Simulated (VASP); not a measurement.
# BiAs: structure and properties in VASP

What structure does BiAs take at this level, and what are its properties? The steps: full relaxation (rSCAN + D3(BJ)), second relaxation, single point with fields (rSCAN + D3(BJ)), bands along the symmetry lines (rSCAN + D3(BJ)), total and projected DOS (rSCAN + D3(BJ)), vibrations at Γ (rSCAN + D3(BJ)) and independent-particle dielectric function (rSCAN + D3(BJ)). The cell is invented: it takes the structure of COD entry 9008845, GaAs (space group 216 there), with some of its atoms replaced by other elements, volume scaled by an estimate. It may not be a known or stable phase. Left out of this account: 1 further run (relaxation: it shows nothing beyond the runs told).

Main program and level: VASP 6.6.1; rSCAN with D3(BJ); plane waves and PAW (Bi_d, As); invented cell.

Report form: the programs' logs are mostly left out.

## 1. Starting point

Before any relaxation, the start is as follows. It takes space group F-43m (No. 216, cubic). The conventional cell has a = 6.121 Å, b = 6.121 Å, c = 6.121 Å, α = 90.00°, β = 90.00°, γ = 90.00°. Nearest to Bi lie 4 As at 2.65 Å. As has 4 Bi at 2.65 Å nearest. It derives from GaAs. it takes the structure of COD entry 9008845, GaAs (space group 216 there), with some of its atoms replaced by other elements, volume scaled by an estimate. Farther neighbours are not listed.

Structure file:

```xyz
2
Lattice="0.0000 3.0605 3.0605 3.0605 0.0000 3.0605 3.0605 3.0605 0.0000" Properties=species:S:1:pos:R:3 pbc="T T T"
Bi    0.0000    0.0000    0.0000
As    1.5303    1.5303    1.5303
```

## 2. Full relaxation (rSCAN + D3(BJ))

Properties are meant for the cell that this level of theory prefers, so cell and atoms are relaxed first (ISIF = 3) until forces and stress are small; EDIFFG sets the threshold. A dispersion term adds the long-range attraction that semilocal functionals lack. D3 with Becke-Johnson damping keeps a finite attraction at short range.

Contents of INCAR:

```
SYSTEM = BiAs
PREC = Accurate
ENCUT = 400
EDIFF = 1E-06
NELM = 100
ISMEAR = -1
SIGMA = 0.05
LREAL = .FALSE.
ALGO = Normal
METAGGA = RSCAN
IVDW = 12
VDW_S6 = 1
VDW_S8 = 1.08859014
VDW_A1 = 0.47023427
VDW_A2 = 5.73408312
LASPH = .TRUE.
LORBIT = 11
LWAVE = .FALSE.
LCHARG = .FALSE.
IBRION = 2
NSW = 60
ISIF = 3
EDIFFG = -0.01
```

Contents of POSCAR:

```
BiAs
1.0
    0.0000000000      3.0605250000      3.0605250000
    3.0605250000      0.0000000000      3.0605250000
    3.0605250000      3.0605250000      0.0000000000
Bi As
1 1
Direct
    0.0000000000      0.0000000000      0.0000000000
    0.2500000000      0.2500000000      0.2500000000
```

Contents of KPOINTS:

```
Automatic mesh
0
Gamma
6 6 6
0 0 0
```

PAW data sets: Bi_d and As (PBE family, release 64).

The run is started by

```sh
> mpirun -np 1 vasp_std
```

It took 8.3 min on 1 MPI rank of AMD EPYC 7R43, shared host; peak memory 0.13 GiB.

The k-mesh is coarse for a metal. The PAW data sets were made with PBE, which is usual practice but a small mismatch for other functionals. After so large a change of volume the plane waves of the start cell no longer fit, so the final stress carries a basis-set error. The run keeps the 24 symmetry operations of its start, so it cannot find a distortion of lower symmetry.

Step by step:

| step | energy less that of the first step (eV) | largest force (eV/Å) | pressure (GPa) | volume (Å³) |
| --- | --- | --- | --- | --- |
| 1 | 0.0000 | 0.0000 | 16.98 | 57.33 |
| 2 | -0.3672 | 0.0000 | -5.49 | 86.43 |
| 3 | -0.6529 | 0.0000 | -0.11 | 72.46 |
| 4 | -0.6529 | 0.0000 | 0.13 | 72.14 |
| 5 | -0.6529 | 0.0000 | 0.12 | 72.14 |
| 6 | -0.6529 | 0.0000 | 0.10 | 72.15 |
| 7 | -0.6529 | 0.0000 | 0.10 | 72.15 |
| 8 | -0.6529 | 0.0000 | 0.10 | 72.15 |
| 9 | -0.6529 | 0.0000 | 0.10 | 72.15 |
| 10 | -0.6529 | 0.0000 | 0.10 | 72.15 |
| 11 | -0.6529 | 0.0000 | 0.10 | 72.15 |
| 12 | -0.6529 | 0.0000 | 0.11 | 72.15 |
| 13 | -0.6529 | 0.0000 | 0.12 | 72.16 |
| 14 | -0.6529 | 0.0000 | 0.09 | 72.17 |
| 15 | -0.6529 | 0.0000 | 0.09 | 72.18 |
| 16 | -0.6529 | 0.0000 | 0.08 | 72.22 |
| 17 | -0.6529 | 0.0000 | 0.06 | 72.29 |
| 18 | -0.6529 | 0.0000 | -0.01 | 72.44 |

| conventional cell, symmetrised | before | after | change |
| --- | --- | --- | --- |
| a (Å) | 6.121 | 6.617 | +8.1 % |
| b (Å) | 6.121 | 6.617 | +8.1 % |
| c (Å) | 6.121 | 6.617 | +8.1 % |
| volume (Å³/atom) | 28.67 | 36.22 | +26.3 % |

The relaxed structure:

```xyz
2
Lattice="0.0000 3.3086 3.3086 3.3086 0.0000 3.3086 3.3086 3.3086 0.0000" Properties=species:S:1:pos:R:3 pbc="T T T"
Bi    0.0000    0.0000    0.0000
As    1.6543    1.6543    1.6543
```

Numbers from this step:

| Item | Value |
| --- | --- |
| electrons | 20 |
| bands | 14 |
| irreducible k-points | 16 |
| symmetry operations | 24 |
| free energy (TOTEN) | -126.9892 eV |
| energy at zero smearing | -126.9872 eV |
| Fermi energy | 3.795 eV |
| pressure | -0.01367 GPa |
| metallic | yes |
| SCF cycles over all ionic steps | 80 |

It ends with forces that vanish by symmetry and a pressure of -0.01 GPa.

## 3. Second relaxation

The basis stayed that of the start cell while the cell moved. A rerun from the cell reached resets it; the error of the finite cutoff stays.

INCAR is that of step 2.

Contents of POSCAR:

```
BiAs
1.0
    0.0000000000      3.3086205247      3.3086205247
    3.3086205247      0.0000000000      3.3086205247
    3.3086205247      3.3086205247      0.0000000000
Bi As
1 1
Direct
    0.0000000000      0.0000000000      0.0000000000
    0.2500000000      0.2500000000      0.2500000000
```

KPOINTS is that of step 2.

The run is started by

```sh
> mpirun -np 1 vasp_std
```

Wall time 6.8 min (1 MPI rank); peak memory 0.16 GiB.

Relaxation path:

| step | energy less that of the first step (eV) | largest force (eV/Å) | pressure (GPa) | volume (Å³) |
| --- | --- | --- | --- | --- |
| 1 | 0.0000 | 0.0000 | 0.13 | 72.44 |
| 2 | -0.0001 | 0.0000 | 0.08 | 72.75 |
| 3 | 0.0008 | 0.0000 | -0.45 | 73.32 |
| 4 | 0.0000 | 0.0000 | -0.09 | 72.84 |
| 5 | 0.0000 | 0.0000 | -0.12 | 72.79 |
| 6 | 0.0000 | 0.0000 | -0.10 | 72.77 |
| 7 | 0.0000 | 0.0000 | -0.08 | 72.76 |
| 8 | -0.0001 | 0.0000 | 0.06 | 72.57 |
| 9 | -0.0001 | 0.0000 | 0.05 | 72.64 |
| 10 | -0.0001 | 0.0000 | 0.01 | 72.68 |

| conventional cell, symmetrised | before | after | change |
| --- | --- | --- | --- |
| a (Å) | 6.617 | 6.625 | +0.1 % |
| b (Å) | 6.617 | 6.625 | +0.1 % |
| c (Å) | 6.617 | 6.625 | +0.1 % |
| volume (Å³/atom) | 36.22 | 36.34 | +0.3 % |

Final coordinates:

```cif
data_structure
_symmetry_space_group_name_H-M 'P 1'
_symmetry_Int_Tables_number 1
_cell_length_a 4.6844
_cell_length_b 4.6844
_cell_length_c 4.6844
_cell_angle_alpha 60.000
_cell_angle_beta 60.000
_cell_angle_gamma 60.000
_cell_volume 72.68
loop_
_atom_site_label
_atom_site_type_symbol
_atom_site_fract_x
_atom_site_fract_y
_atom_site_fract_z
_atom_site_occupancy
Bi1 Bi 0.00000 0.00000 0.00000 1
As2 As 0.25000 0.25000 0.25000 1
```

Numbers from this step:

```yaml
free_energy_toten: -127.0068 eV
energy_at_zero_smearing: -127.0049 eV
fermi_energy: 3.763 eV
pressure: 0.01008 GPa
scf_cycles_over_all_ionic_steps: 58
```

It ends with forces that vanish by symmetry and a pressure of 0.01 GPa.

## 4. Single point with fields (rSCAN + D3(BJ))

A single point on the relaxed cell gives a clean self-consistent state, with density, ELF and potential written out.

INCAR, as its differences from that of step 3:

```diff
@@ -18,6 +18,5 @@
 LWAVE = .FALSE.
-LCHARG = .FALSE.
-IBRION = 2
-NSW = 60
-ISIF = 3
-EDIFFG = -0.01
+LCHARG = .TRUE.
+ISIF = 2
+LELF = .TRUE.
+LVHAR = .TRUE.
```

Contents of POSCAR:

```
BiAs
1.0
    0.0000000000      3.3123518090      3.3123518090
    3.3123518090      0.0000000000      3.3123518090
    3.3123518090      3.3123518090      0.0000000000
Bi As
1 1
Direct
    0.0000000000      0.0000000000      0.0000000000
    0.2500000000      0.2500000000      0.2500000000
```

KPOINTS is that of step 3.

The run is started by

```sh
> mpirun -np 1 vasp_std
```

It took 89 s on 1 MPI rank; peak memory 0.15 GiB.

Numbers from this step:

```yaml
scf_cycles: 13
free_energy_toten: -127.0069 eV
energy_at_zero_smearing: -127.0050 eV
pressure: -0.02060 GPa
```

Valence electrons inside each PAW sphere by angular momentum. Sphere charges, by row:

| atom | s (e) | p (e) | d (e) | tot (e) |
| --- | --- | --- | --- | --- |
| Bi1 | 1.546 | 1.237 | 9.914 | 12.7 |
| As2 | 1.288 | 1.423 | 0.021 | 2.732 |

ELF in the ac plane of a cell with a along [110], b along [-110] and c along [001] of the cube at fractional y = 0.000, with atoms of Bi and As within 0.2 Å of it. It is the smooth field of the valence electrons, not physical close to the nuclei.

Values, 10 rows by 16 columns, each cell a mean:
```
0.35 0.49 0.46 0.61 0.64 0.50 0.47 0.39 0.35 0.49 0.46 0.61 0.64 0.50 0.47 0.39
0.45 0.44 0.72 0.81 0.79 0.79 0.49 0.44 0.45 0.44 0.72 0.81 0.79 0.79 0.49 0.44
0.20 0.42 0.79 0.71 0.65 0.81 0.54 0.23 0.20 0.42 0.79 0.71 0.65 0.81 0.54 0.23
0.06 0.29 0.67 0.80 0.80 0.74 0.41 0.09 0.06 0.29 0.67 0.80 0.80 0.74 0.41 0.09
0.02 0.09 0.31 0.50 0.53 0.38 0.14 0.03 0.02 0.09 0.31 0.50 0.53 0.38 0.14 0.03
0.02 0.02 0.05 0.10 0.11 0.07 0.03 0.02 0.02 0.02 0.05 0.10 0.11 0.07 0.03 0.02
0.06 0.04 0.02 0.02 0.02 0.02 0.03 0.05 0.06 0.04 0.02 0.02 0.02 0.02 0.03 0.05
0.26 0.19 0.07 0.02 0.02 0.05 0.16 0.25 0.26 0.19 0.07 0.02 0.02 0.05 0.16 0.25
0.49 0.45 0.26 0.06 0.04 0.18 0.41 0.49 0.49 0.45 0.26 0.06 0.04 0.18 0.41 0.49
0.36 0.51 0.35 0.20 0.19 0.29 0.51 0.36 0.36 0.51 0.35 0.20 0.19 0.29 0.51 0.36
```
Columns run along a (9.4 Å), rows up along c (6.6 Å), edges of the conventional cell, whose origin can differ from the input's. Atoms in or near the plane, at fractional coordinates: Bi at (0.50, 0.00), Bi at (0.00, 0.00), As at (0.75, 0.75), As at (0.25, 0.75).

Electrostatic potential energy in the ac plane of a cell with a along [110], b along [-110] and c along [001] of the cube at fractional y = 0.000, with atoms of Bi and As within 0.2 Å of it. With pseudopotentials it is smooth inside the atoms' cores, unlike the true potential.

Ten even steps from '0' (-84 eV) to '9' (4 eV), each cell a mean:
```
00589999997200058999999720
14799988998521479998899852
78998655799877899865579987
99997465589999999746558999
99996486589999999648658999
99997544689999999754468999
99999767899999999976789999
99999999999999999999999999
99999999999999999999999999
99999999999999999999999999
99999999999999999999999999
99999999999999999999999999
99999999999999999999999999
99999999999999999999999999
89999999999988999999999998
46899999999754689999999975
02699999998400269999999840
00489999996100048999999610
```
Columns run along a (9.4 Å; values clipped at the 3rd and 97th percentile), rows up along c (6.6 Å), edges of the conventional cell, whose origin can differ from the input's. Atoms in or near the plane, at fractional coordinates: Bi at (0.50, 0.00), Bi at (0.00, 0.00), As at (0.75, 0.75), As at (0.25, 0.75).

Valence density in the ac plane of a cell with a along [110], b along [-110] and c along [001] of the cube at fractional y = 0.000, with atoms of Bi and As within 0.2 Å of it. It is the smooth field of the valence electrons, not physical close to the nuclei.

Ten steps, logarithmic in the rise over the least value, from '0' (-0.15 × 1e0 e/Å³) to '9' (9.36 × 1e0 e/Å³), each cell a mean:
```
98643333334799864333333479
76433344334577643334433457
54334444443445433444444344
33334423443333333442344333
22334402443222233440244322
22234444432222223444443222
22223444332222222344433222
22222333322222222233332222
22222222222222222222222222
22222222222222222222222222
22222222222222222222222222
22222222222222222222222222
22222222222222222222222222
22222222222222222222222222
33322222222333332222222233
65432222223456543222222345
87532222234688753222223468
98643222235799864322223579
```
Columns run along a (9.4 Å), rows up along c (6.6 Å), edges of the conventional cell, whose origin can differ from the input's. Atoms in or near the plane, at fractional coordinates: Bi at (0.50, 0.00), Bi at (0.00, 0.00), As at (0.75, 0.75), As at (0.25, 0.75).

In this run the pressure is -0.02 GPa, small enough to go on.

## 5. Bands along the symmetry lines (rSCAN + D3(BJ))

Levels along the symmetry lines show where the bands peak and cross; KPOINTS_OPT computes them in the converged potential.

INCAR, as its differences from that of step 4:

```diff
@@ -18,5 +18,2 @@
 LWAVE = .FALSE.
-LCHARG = .TRUE.
-ISIF = 2
-LELF = .TRUE.
-LVHAR = .TRUE.
+LCHARG = .FALSE.
```

POSCAR is that of step 4.

KPOINTS is that of step 4.

Contents of KPOINTS_OPT:

```
Line mode
16
Line-mode
Reciprocal
  0.00000000   0.00000000   0.00000000 GAMMA
  0.50000000   0.00000000   0.50000000 X

  0.50000000   0.00000000   0.50000000 X
  0.50000000   0.25000000   0.75000000 W

  0.50000000   0.25000000   0.75000000 W
  0.37500000   0.37500000   0.75000000 K

  0.37500000   0.37500000   0.75000000 K
  0.00000000   0.00000000   0.00000000 GAMMA

  0.00000000   0.00000000   0.00000000 GAMMA
  0.50000000   0.50000000   0.50000000 L

  0.50000000   0.50000000   0.50000000 L
  0.62500000   0.25000000   0.62500000 U

  0.62500000   0.25000000   0.62500000 U
  0.50000000   0.25000000   0.75000000 W

  0.50000000   0.25000000   0.75000000 W
  0.50000000   0.50000000   0.50000000 L

  0.50000000   0.50000000   0.50000000 L
  0.37500000   0.37500000   0.75000000 K

  0.62500000   0.25000000   0.62500000 U
  0.50000000   0.00000000   0.50000000 X
```

The run is started by

```sh
> mpirun -np 1 vasp_std
```

It took 6.1 min on 1 MPI rank; peak memory 0.15 GiB.

Spin-orbit coupling is off here; with elements this heavy it splits and shifts levels by tenths of an eV or more.

Electronic bands along the path, in eV, zero at the Fermi level; # counts the bands kept:

| point | #1 | #2 | #3 | #4 | #5 | #6 |
| --- | --- | --- | --- | --- | --- | --- |
| Γ | -7.12 | -1.92 | -1.92 | -1.92 | 0.81 | 0.81 |
| 0.47 of the way | -8.63 | -3.03 | -3.03 | -0.83 | -0.17 | 2.63 |
| X | -11.14 | -3.83 | -3.83 | -0.71 | -0.54 | 4.91 |
| 0.47 of the way | -11.13 | -4.01 | -3.99 | -0.27 | 0.05 | 4.03 |
| W | -11.12 | -4.20 | -4.15 | 0.37 | 1.20 | 2.60 |
| 0.53 of the way | -10.95 | -4.37 | -3.80 | -0.21 | 1.17 | 3.14 |
| K | -10.87 | -4.43 | -3.55 | -0.66 | 1.19 | 3.65 |
| 0.47 of the way | -9.08 | -3.73 | -2.56 | -1.36 | 1.59 | 1.80 |
| Γ | -7.12 | -1.92 | -1.92 | -1.92 | 0.81 | 0.81 |
| 0.47 of the way | -8.32 | -2.41 | -2.41 | -2.30 | 1.51 | 1.51 |
| L | -9.87 | -2.83 | -2.83 | -2.79 | 1.99 | 1.99 |
| 0.47 of the way | -10.13 | -4.08 | -3.10 | -1.26 | 1.76 | 2.63 |
| U | -10.87 | -4.43 | -3.55 | -0.66 | 1.19 | 3.65 |
| 0.47 of the way | -10.95 | -4.37 | -3.80 | -0.21 | 1.17 | 3.14 |
| W | -11.12 | -4.20 | -4.15 | 0.37 | 1.20 | 2.60 |
| 0.47 of the way | -10.32 | -4.27 | -3.36 | -0.74 | 1.62 | 2.85 |
| L | -9.87 | -2.83 | -2.83 | -2.79 | 1.99 | 1.99 |
| 0.53 of the way | -10.21 | -4.20 | -3.17 | -1.10 | 1.74 | 2.79 |
| K | -10.87 | -4.43 | -3.55 | -0.66 | 1.19 | 3.65 |
| jump to U | -10.87 | -4.43 | -3.55 | -0.66 | 1.19 | 3.65 |
| 0.47 of the way | -11.10 | -4.12 | -3.75 | -0.64 | 0.06 | 4.36 |
| X | -11.14 | -3.83 | -3.83 | -0.71 | -0.54 | 4.91 |

Of the projections kept (Bi, As), the largest for each band there; the rest of the weight can lie on other orbitals:

| point | #1 | #2 | #3 | #4 | #5 | #6 |
| --- | --- | --- | --- | --- | --- | --- |
| Γ | As 0.51 | As 0.58 | As 0.58 | As 0.58 | Bi 0.70 | Bi 0.70 |
| X | As 0.93 | Bi 0.51 | Bi 0.51 | As 0.73 | Bi 0.77 | Bi 0.54 |
| W | As 0.93 | Bi 0.55 | As 0.51 | As 0.79 | Bi 0.80 | As 0.70 |
| K | As 0.64 | Bi 0.53 | Bi 0.50 | As 0.55 | Bi 0.51 | Bi 0.59 |
| Γ | As 0.51 | As 0.58 | As 0.58 | As 0.58 | Bi 0.70 | Bi 0.70 |
| L | As 0.52 | As 0.52 | As 0.52 | Bi 0.51 | Bi 0.62 | Bi 0.62 |

There is no gap at this level.

## 6. Total and projected DOS (rSCAN + D3(BJ))

A density of states needs more k-points than a total energy; ISMEAR = -5 takes tetrahedra, and LORBIT projects the states on the PAW spheres. The mesh is finer than in the run before.

INCAR, as its differences from that of step 5:

```diff
@@ -5,3 +5,3 @@
 NELM = 100
-ISMEAR = -1
+ISMEAR = -5
 SIGMA = 0.05
@@ -19 +19,2 @@
 LCHARG = .FALSE.
+NEDOS = 2001
```

POSCAR is that of step 5.

Contents of KPOINTS:

```
Automatic mesh
0
Gamma
9 9 9
0 0 0
```

The run is started by

```sh
> mpirun -np 1 vasp_std
```

The job ended after 3.3 min (1 MPI rank; peak memory 0.16 GiB).

With tetrahedra the forces and stress of a metal are not exact derivatives of the energy.

Numbers from this step:

```
SCF cycles             : 15
irreducible k-points   : 35
free energy (TOTEN)    : -126.9922 eV
Fermi energy           : 3.646 eV
pressure               : -0.03150 GPa
DOS at the Fermi level : 0.8019 states/eV/cell
```

The density of states has structure finer than the step of the table below, so its rows give means over 0.5 eV, whole bins alone (the curve runs from -12.0 to 4.18 eV). Peaks (eV: height): total -4.19: 5.37, -3.67: 3.04, 2.93: 2.87, 3.62: 2.45; Bi p -4.19: 1.15, -3.67: 0.670, 2.93: 0.557, 3.77: 0.622; As p -4.19: 1.03, -3.67: 0.651, -0.51: 0.601, 2.93: 0.577; Bi s -9.76: 0.347, -0.51: 0.163; As s -10.77: 0.454, -9.96: 0.419, -0.51: 0.0691.

States under -12.0 eV and over 4.2 eV are left out. The density of states by energy, zero at the Fermi level; means over each step; values in states/eV/cell:

| energy (eV) | total | Bi p | As p | Bi s | As s |
| --- | --- | --- | --- | --- | --- |
| -11.5 | 0.443 | 0.00324 | 0.00733 | 0.230 | 0.0662 |
| -11.0 | 0.202 | 0.00632 | 0.00149 | 0.0330 | 0.0918 |
| -10.5 | 0.914 | 0.0269 | 0.0106 | 0.212 | 0.366 |
| -10.0 | 1.10 | 0.0329 | 0.0180 | 0.316 | 0.394 |
| -9.5 | 0.775 | 0.0232 | 0.0141 | 0.239 | 0.270 |
| -9.0 | 0.446 | 0.0123 | 0.00810 | 0.146 | 0.157 |
| -8.5 | 0.284 | 0.00691 | 0.00471 | 0.0976 | 0.102 |
| -8.0 | 0.178 | 0.00344 | 0.00250 | 0.0643 | 0.0667 |
| -7.5 | 0.0914 | 0.00119 | 8.6e-4 | 0.0348 | 0.0359 |
| -7.0 | 0.00748 | 4.4e-5 | 1.9e-5 | 0.00297 | 0.00305 |
| -6.5 | 0 | 0 | 0 | 0 | 0 |
| -6.0 | 0 | 0 | 0 | 0 | 0 |
| -5.5 | 0 | 0 | 0 | 0 | 0 |
| -5.0 | 0 | 0 | 0 | 0 | 0 |
| -4.5 | 0.204 | 0.0434 | 0.0389 | 4.2e-4 | 3.8e-4 |
| -4.0 | 2.31 | 0.493 | 0.453 | 0.00885 | 0.00842 |
| -3.5 | 2.43 | 0.536 | 0.530 | 0.00858 | 0.00819 |
| -3.0 | 2.05 | 0.458 | 0.487 | 0.00440 | 0.00416 |
| -2.5 | 1.01 | 0.223 | 0.258 | 0.00294 | 0.00270 |
| -2.0 | 0.446 | 0.0859 | 0.109 | 0.0127 | 0.0113 |
| -1.5 | 0.739 | 0.128 | 0.179 | 0.0383 | 0.0317 |
| -1.0 | 0.986 | 0.154 | 0.246 | 0.0603 | 0.0435 |
| -0.5 | 1.60 | 0.178 | 0.409 | 0.110 | 0.0529 |
| 0.0 | 0.770 | 0.132 | 0.142 | 0.0362 | 0.0325 |
| 0.5 | 0.588 | 0.149 | 0.0591 | 0.00958 | 0.0266 |
| 1.0 | 1.01 | 0.261 | 0.121 | 0.0151 | 0.0375 |
| 1.5 | 1.50 | 0.391 | 0.209 | 0.0207 | 0.0454 |
| 2.0 | 1.48 | 0.374 | 0.234 | 0.0123 | 0.0203 |
| 2.5 | 1.18 | 0.295 | 0.216 | 0.00327 | 0.00327 |
| 3.0 | 2.18 | 0.449 | 0.432 | 0.00852 | 0.0141 |
| 3.5 | 1.94 | 0.459 | 0.379 | 0.0106 | 0.0265 |

The finer mesh and the other smearing move the Fermi level by -0.12 eV from the 6×6×6 run, one measure of the sampling error in the zero of the bands above. Of the states within 0.3 eV of the Fermi level, the largest shares in the PAW spheres are As p 19 % and Bi p 17 %. The rest lies in smaller channels or between the spheres.

(Continued in part 2 of 2.)

[Lines on the potential files, build, host, timing and source positions are cut from VASP's logs without a mark.]

[Logs are printed without paths, hosts, clocks, repeated set-up lines and the standing remarks that a program may print on its own settings, such as how far it seeks lower states.]

[Hosts, paths, dates, database ids (printed as entryN), source tags and the programs' standing remarks are cut or masked in the printed files.]

[A measured line is paired with the nearest computed mode of its activity, which favours agreement.]

[In band tables of VASP the shares of atoms and orbitals are scaled to a sum of 1 inside the atoms' spheres.]
